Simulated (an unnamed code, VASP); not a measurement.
# SnO2: VASP beside the unnamed code, part 2 of 2

Aim: how closely do two programs agree when they are given the same cell, functional and k mesh? The cell is taken from a series of runs on this material, whose earlier steps may have relaxed, scaled, displaced or heated it; both programs get it as it stands.

VASP 6.6.1 and the unnamed code.

So far: The structure; VASP: single point, PBE; the unnamed code: single point, PBE; Differences.

## (5) VASP: single point, PBE, spin-orbit coupling

Level of this step: PBE, spin-orbit coupling; plane waves and PAW (Sn_d, O) (VASP).

A single point takes one fixed geometry, so differences don't come from the geometry; what else differs is listed under the comparison.

The input, INCAR:

```
SYSTEM = SnO2
PREC = Accurate
ENCUT = 520
EDIFF = 1E-06
NELM = 200
ISMEAR = 0
SIGMA = 0.01
LREAL = .FALSE.
ALGO = Normal
GGA = PE
LNONCOLLINEAR = .TRUE.
MAGMOM = 0 0 0 0 0 0 0 0 0
NBANDS = 38
GGA_COMPAT = .FALSE.
LASPH = .TRUE.
LSORBIT = .TRUE.
LORBIT = 11
LWAVE = .FALSE.
LCHARG = .FALSE.
ISIF = 2
EFERMI = MIDGAP
KPAR = 2
```

The input, POSCAR:

```
SnO2
1.0
    3.2270406535      0.0000000000      0.0000000000
   -1.6135203267      2.7946991850      0.0000000000
    0.0000000000      0.0000000000     17.0200000000
Sn O
1 2
Direct
    0.0000000000      0.0000000000      0.5000000000
    0.6666666667      0.3333333333      0.5594548960
    0.3333333333      0.6666666667      0.4405451040
```

The input, KPOINTS:

```
Automatic mesh
0
Gamma
9 9 1
0 0 0
```

PAW data sets: Sn_d and O (PBE family, release 64).

Command:

```bash
$ mpirun -np 2 vasp_ncl
```

Numbers of over 12 decimals in the logs are rounded to 6 here.

What it wrote:

```text
[... set-up lines as in an earlier step ...]
 entering main loop
       N       E                     dE             d eps       ncg     rms          rms(c)
DAV:   1     0.272562002348E+03    0.27256E+03   -0.12097E+04  1000   0.130E+03
DAV:   2     0.243049647673E+02   -0.24826E+03   -0.23619E+03  1116   0.350E+02
DAV:   3    -0.193559313142E+02   -0.43661E+02   -0.43275E+02  1148   0.163E+02
DAV:   4    -0.211669902257E+02   -0.18111E+01   -0.18041E+01  1164   0.401E+01
[...]
DAV:  20    -0.182205746094E+02   -0.71632E-05   -0.24227E-07   754   0.233E-03    0.495E-04
DAV:  21    -0.182205758145E+02   -0.12051E-05   -0.51959E-08   808   0.170E-03    0.186E-04
DAV:  22    -0.182205762715E+02   -0.45699E-06   -0.25381E-08   760   0.108E-03
   1 F= -.18220576E+02 E0= -.18220576E+02  d E =0.000000E+00  mag=     0.0000     0.0000    -0.0000
```

Hardware: 2 MPI ranks of Intel Xeon Platinum 8481C at 2.70GHz (Sapphire Rapids), shared host.

OUTCAR, selected parts (step 5):

```text
  Total        0.2026035      0.2026035      0.0460795      0.0000000      0.0000000      0.0000000
  in kB        2.1147473      2.1147473      0.4809713      0.0000000      0.0000000      0.0000000
  external PRESSURE =       1.5701553 kB  Pullay stress =       0.0000000 kB

 POSITION                                       TOTAL-FORCE (eV/Angst)
 -----------------------------------------------------------------------------------
      0.00000      0.00000      8.51000        -0.000000      0.000000      0.000000
      1.61352      0.93157      9.52192         0.000000      0.000000      0.049847
     -0.00000      1.86313      7.49808        -0.000000      0.000000     -0.049847
 -----------------------------------------------------------------------------------
    total drift:                                0.000000      0.000000      0.000000

  FREE ENERGIE OF THE ION-ELECTRON SYSTEM (eV)
  ---------------------------------------------------
  free  energy   TOTEN  =       -18.2205762715 eV

  energy  without entropy=      -18.2205762715  energy(sigma->0) =      -18.22057627

 magnetization (x)
# of ion       s       p       d       tot
------------------------------------------
    1        0.000   0.000   0.000   0.000
    2        0.000   0.000   0.000   0.000
    3        0.000   0.000   0.000   0.000
--------------------------------------------------
tot          0.000   0.000   0.000   0.000

 magnetization (y)
# of ion       s       p       d       tot
------------------------------------------
    1        0.000   0.000   0.000   0.000
    2       -0.000   0.000   0.000   0.000
    3        0.000   0.000   0.000   0.000
--------------------------------------------------
tot          0.000   0.000   0.000   0.000

 magnetization (z)
# of ion       s       p       d       tot
------------------------------------------
    1        0.000  -0.000   0.000  -0.000
    2        0.000   0.000   0.000   0.000
    3        0.000   0.000   0.000   0.000
--------------------------------------------------
tot          0.000  -0.000   0.000  -0.000

[... 1 part as in an earlier step ...]

[... 2 further parts left out ...]
[key lines of the parts left out:]
E-fermi :  -3.7781
```

## (6) the unnamed code: single point, PBE, spin-orbit coupling

The same cell, functional and mesh now go to the unnamed code, which takes its cutoff from its data sets.

The cell is taken from a series of runs on this material, whose earlier steps may have relaxed, scaled, displaced or heated it; both programs get it as it stands.

The input, input.yaml:

```yaml
crystal:
  lattice:
    - [3.2270406535, 0.0, 0.0]
    - [-1.6135203267, 2.794699185, 0.0]
    - [0.0, 0.0, 17.02]
  atoms:
    - { symbol: Sn, position: [0.0, 0.0, 0.5] }
    - { symbol: O, position: [0.6666666667, 0.3333333333, 0.559454896] }
    - { symbol: O, position: [0.3333333333, 0.6666666667, 0.440545104] }
kpoints:
  mp_grid: { grid: [9, 9, 1] }
scf:
  occupations: { method: fixed }
hamiltonian:
  xc: pbe
  pseudopotentials: { kind: paw_fr }
magnetization:
  noncollinear: true
  spin_orbit: true
output:
  optics:
    e_range: [0, 12]
    de: 0.05
    sigma: 0.05
    nscf_kmesh: { grid: [18, 18, 1] }
    bands: { spectra_wanted_up_to: 12 }
```

Command:

```bash
$ dft run input.yaml --threads 4 --pin off --max-ram 8192MiB --backend cpu --events-out ev --progress --plain --runs-dir out
```

What it wrote:

```text
[...]
non-collinear run that drives no moment, with spin-orbit: no starting moment large enough to seed its density (crystal.atoms[].spin), no starting occupations that ask for one, no magnetisation constraint and no magnetic field, so the semilocal B_xc is pinned to zero
Crystal: 3 atoms, lattice volume = 153.497 Å³
Basis set: ecut = 420 eV, 3069 PW (Γ)
[...]
k-point 0: bands = [... 22 lower, -4.9885, -4.9885, -4.8354, -4.8354, -1.6576, -1.6576, 1.4520, 1.4520, ... 4 higher]
  k-point 1: bands = [... 22 lower, -4.8602, -4.8602, -4.5790, -4.5790, -1.0783, -1.0783, 1.8732, 1.8732, ... 4 higher]
  k-point 2: bands = [... 22 lower, -4.7341, -4.7341, -4.4529, -4.4529, 0.0351, 0.0351, 2.6548, 2.6548, ... 4 higher]
  k-point 11: bands = [... 22 lower, -4.4267, -4.4267, -4.4159, -4.4159, 1.9637, 1.9637, 5.4304, 5.4304, ... 4 higher]
[key lines of the parts left out:]
SCF converged after 9 iterations
Magnetization: |M| = 0.0000 μB,  M = (+0.0000, +0.0000, +0.0000) μB
Free energy (F): -7160.653208 eV
Fermi energy:    -4.283989 eV
```

The job ended after 69 s (4 threads of AMD EPYC 7B13 (Zen 3), shared host; peak memory 1.5 GiB).

## (7) Comparison

What differs besides the data sets and the points named for the pairs above, as far as they apply: spin-orbit coupling enters by fully relativistic files in the unnamed code and inside the spheres in VASP. Total energies have different zeros and are not compared.

The two programs side by side:

```tsv
quantity	unnamed code	VASP	difference
gap on the k mesh (eV)	2.626	2.601	+0.026
```

A gap on the mesh is an upper bound, since the band edges may lie between its points. Where the cell holds vacuum, a pressure given here is an average over it and none of the material.

## (8) What came out

```yaml
difference_in_gap_on_the_k_mesh_single_point_pbe: 0.023 eV
difference_in_gap_on_the_k_mesh_single_point_pbe_spin_orbit_coupling: 0.026 eV
```

In words: The difference in gap on the k mesh is 0.026 eV (single point, PBE, spin-orbit coupling), within the 0.08 eV picked in this series as the mark of a large difference. How closely two codes agree says nothing of how well the functional describes the real material.

[Lines on the potential files, build, host, timing and source positions are cut from VASP's logs without a mark.]

[Logs are printed without paths, hosts, clocks, repeated set-up lines and the standing remarks that a program may print on its own settings, such as how far it seeks lower states.]

[Hosts, paths, dates, database ids (printed as entryN), source tags and the programs' standing remarks are cut or masked in the printed files.]

[VASP runs that did not converge can be left out without a line of their own.]
